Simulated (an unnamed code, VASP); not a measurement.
# GaP: VASP beside the unnamed code, part 2 of 2

One calculation is typed for both programs; each brings its own data sets and cutoff. How far apart do they land?  The cell comes out of the VASP series on this material, whose earlier steps may have relaxed, scaled or displaced it; both programs get it as it stands.

VASP 6.6.1 and the unnamed code.

So far. Step 4 (Side by side): The walks stopped with -0.02 GPa left in the unnamed code and 0.00 GPa in VASP; each walk ends within a tolerance, so the volume difference is uncertain by about these residues over the bulk modulus, most in soft cells.

### 5. VASP: zone-centre phonons, r2SCAN

Level of this step: r2SCAN; plane waves and PAW (Ga_d, P) (VASP).

Second derivatives magnify differences that forces hide, and they need a tight electronic threshold. The cell compared in this pair holds 80.93 Å³, against 78.36 Å³ for the pair before.

INCAR reads:

```
SYSTEM = GaP
PREC = Accurate
ENCUT = 450
EDIFF = 1E-08
NELM = 100
ISMEAR = 0
SIGMA = 0.03
LREAL = .FALSE.
ALGO = Normal
METAGGA = R2SCAN
LASPH = .TRUE.
NBANDS = 24
LORBIT = 11
LWAVE = .FALSE.
LCHARG = .FALSE.
KPAR = 8
IBRION = 6
NFREE = 2
POTIM = 0.015
NSW = 1
ISIF = 2
```

POSCAR reads:

```
GaP
1.0
    3.8409518313      0.0000000000      0.0000000000
   -1.9204759156      3.3263618606      0.0000000000
    0.0000000000      0.0000000000      6.3339570796
Ga P
2 2
Direct
    0.3333333333      0.6666666667      0.0000594556
    0.6666666667      0.3333333333      0.5000594556
    0.3333333333      0.6666666667      0.3739405444
    0.6666666667      0.3333333333      0.8739405444
```

KPOINTS reads:

```
Automatic mesh
0
Gamma
10 10 6
0 0 0
```

The projector-augmented-wave data sets are Ga_d and P (PBE family, release 64).

On the command line:

```bash
$ mpirun -np 8 vasp_std
```

Numbers of over 12 decimals in the logs are rounded to 6 here.

What it wrote:

```text
[banner, memory and clock lines left out]
running    8 mpi-ranks, on    1 nodes
[...]
[... a notice as in an earlier step ...]

|                                                                             |
|               ----> ADVICE to this user running VASP <----                  |
|                                                                             |
|     You enforced a specific xc type in the INCAR file but a different       |
|     [... a line on the potential file left out ...]
|     I HOPE YOU KNOW WHAT YOU ARE DOING!                                     |
|                                                                             |

 LDA part: xc-table for (None), standard interpolation
 POSCAR, INCAR and KPOINTS ok, starting setup
[...]
entering main loop
       N       E                     dE             d eps       ncg     rms          rms(c)
DAV:   1     0.206916811031E+03    0.20692E+03   -0.16719E+04  2696   0.211E+03
DAV:   2    -0.219742285085E+02   -0.22889E+03   -0.22230E+03  2928   0.456E+02
DAV:   3    -0.467637194355E+02   -0.24789E+02   -0.24609E+02  3384   0.120E+02
DAV:   4    -0.474317376013E+02   -0.66802E+00   -0.66760E+00  3280   0.220E+01
[...]
DAV:  17    -0.428878846710E+02   -0.53784E-07   -0.93095E-10  1848   0.296E-04    0.302E-05
DAV:  18    -0.428878846928E+02   -0.21771E-07   -0.27587E-10  1728   0.152E-04    0.931E-05
DAV:  19    -0.428878846888E+02    0.39345E-08   -0.83844E-11  1600   0.101E-04
   1 F= -.42887885E+02 E0= -.42887885E+02  d E =-.114217E-12
[... from here on, the cycles between the ionic steps are left out ...]
   2 F= -.42886797E+02 E0= -.42886797E+02  d E =-.147129E-11
   3 F= -.42886794E+02 E0= -.42886794E+02  d E =-.147003E-11
   4 F= -.42886391E+02 E0= -.42886391E+02  d E =-.294522E-22
   5 F= -.42886469E+02 E0= -.42886469E+02  d E =-.594615E-15
   6 F= -.42886707E+02 E0= -.42886707E+02  d E =-.146070E-12
   7 F= -.42886704E+02 E0= -.42886704E+02  d E =-.145024E-12
   8 F= -.42886376E+02 E0= -.42886376E+02  d E =-.157875E-15
   9 F= -.42886467E+02 E0= -.42886467E+02  d E =-.565858E-23
 Finite differences progress:
  Degree of freedom:   4/  4
  Displacement:        2/  2
  Total:               8/  8
```

Hardware: 8 MPI ranks of Intel Xeon 6975P-C (Granite Rapids), shared host.

OUTCAR, selected parts (step 5):

```text
  Total       -0.0657148     -0.0657148      0.1231144     -0.0000000     -0.0000000      0.0000000
  in kB       -1.3010399     -1.3010399      2.4374510     -0.0000000     -0.0000000      0.0000000
  external PRESSURE =      -0.0548763 kB  Pullay stress =       0.0000000 kB

 POSITION                                       TOTAL-FORCE (eV/Angst)
 -----------------------------------------------------------------------------------
     -0.00000      2.21757      0.00038        -0.000000     -0.000000     -0.090028
      1.92048      1.10879      3.16736         0.000000      0.000000     -0.063721
     -0.00000      2.21757      2.35352         0.000000     -0.000000      0.198231
      1.92048      1.10879      5.53550         0.000000     -0.000000     -0.044482
 -----------------------------------------------------------------------------------
    total drift:                                0.000001      0.000002     -0.013364

  FREE ENERGIE OF THE ION-ELECTRON SYSTEM (eV)
  ---------------------------------------------------
  free  energy   TOTEN  =       -42.8864667777 eV

  energy  without entropy=      -42.8864667777  energy(sigma->0) =      -42.88646678

[... 1 part as in an earlier step ...]

[... 2 further parts left out ...]
[key lines of the parts left out:]
E-fermi :   4.7834
```

The last energy, forces, stress and levels in OUTCAR belong to the last displaced cell, not to the cell of POSCAR.

### 6. The unnamed code: zone-centre phonons, r2SCAN

The same cell, functional, mesh and smearing now go to the unnamed code, which takes its cutoff from its data sets.

input.yaml reads:

```yaml
crystal:
  lattice:
    - [3.8409518313, 0.0, 0.0]
    - [-1.9204759156, 3.3263618606, 0.0]
    - [0.0, 0.0, 6.3339570796]
  atoms:
    - { symbol: Ga, position: [0.3333333333, 0.6666666667, 5.94556e-05] }
    - { symbol: Ga, position: [0.6666666667, 0.3333333333, 0.5000594556] }
    - { symbol: P, position: [0.3333333333, 0.6666666667, 0.3739405444] }
    - { symbol: P, position: [0.6666666667, 0.3333333333, 0.8739405444] }
hamiltonian:
  xc: r2scan
  pseudopotentials: { kind: paw }
kpoints:
  mp_grid: { grid: [10, 10, 6] }
scf:
  occupations: { method: gaussian, width: 0.03 }
phonons:
  method: dfpt
  qpoints: [[0, 0, 0]]
```

On the command line:

```bash
$ dft run input.yaml --threads 4 --pin off --max-ram 9216MiB --backend cpu --events-out ev --progress --plain --runs-dir out
```

What it wrote:

```text
[...]
Crystal: 4 atoms, lattice volume = 80.925 Å³
Basis set: ecut = 500 eV, 2033 PW (Γ), exchange–correlation on 150×150×240 points (125 copies of the dense FFT grid, shifted against one another)
Bands: 22, of which v1, the nominal top of the filled ones, is band 18 counted from 1 (17 counted from 0)
Symmetry: 12 space group operations
k-points: 172 of 600 (irreducible under 2 space group operations, time reversal used)
[...]
non-analytic LO–TO correction: not included (Born effective charges unavailable; polar crystals: no LO–TO splitting at Γ)
--- Phonons (arbitrary-q DFPT): 1 explicit q-point ---
  q = [0, 0, 0] (of the zone-centre solve; hermiticity 1.32e-6, symmetrization 4.57e-8): -0.00 -0.00 0.00 81.80 81.80 233.68 351.31 351.31 357.44 360.96 360.96 375.32
  sum rule: each row above includes the acoustic sum rule's correction from the zone centre's row sums; it moved no ω² by more than (0.92 cm⁻¹)²
[key lines of the parts left out:]
SCF converged after 9 iterations
Free energy (F): -9100.929467 eV
Fermi energy:    7.880815 eV
```

The job ended after 2.6 min (4 threads of Arm Neoverse V1, shared host; peak memory 2.5 GiB; 10 min of CPU time).

### 7. Side by side

What differs besides the data sets and the points named for the pairs above, as far as they apply: VASP keeps PBE cores, the unnamed code makes them for the functional; the cutoff is 500 eV in the unnamed code and 450 eV in VASP; VASP uses finite displacements, the unnamed code perturbation theory. Total energies have different zeros and are not compared.

The two programs side by side:

| quantity | unnamed code | VASP | difference |
| --- | --- | --- | --- |
| mode 4 to 5 (cm⁻¹) | 81.8 | 74.4 | +9.93 % |
| mode 6 (cm⁻¹) | 233.7 | 240.3 | -2.75 % |
| mode 7 to 8 (cm⁻¹) | 351.3 | 351.1 | +0.07 % |
| mode 9 (cm⁻¹) | 357.4 | 359.4 | -0.55 % |
| mode 10 to 11 (cm⁻¹) | 361.0 | 360.5 | +0.13 % |
| mode 12 (cm⁻¹) | 375.3 | 375.4 | -0.02 % |

### 8. Results

```json
{"difference in edge c after relaxation, in the typed setting (relaxation of cell and atoms, LDA)": "0.0080 %", "difference in mode 4 to 5 (zone-centre phonons, r2SCAN)": "9.9 %"}
```

What this shows: The difference in mode 4 to 5 is 9.9 % (zone-centre phonons, r2SCAN), beyond the 3 % picked in this series as the mark of a large difference. How closely two codes agree says nothing of how well the functional describes the real material.

[Lines on the potential files, build, host, timing and source positions are cut from VASP's logs without a mark.]

[Logs are printed without paths, hosts, clocks, repeated set-up lines and the standing remarks that a program may print on its own settings, such as how far it seeks lower states.]

[Hosts, paths, dates, database ids (printed as entryN), source tags and the programs' standing remarks are cut or masked in the printed files.]
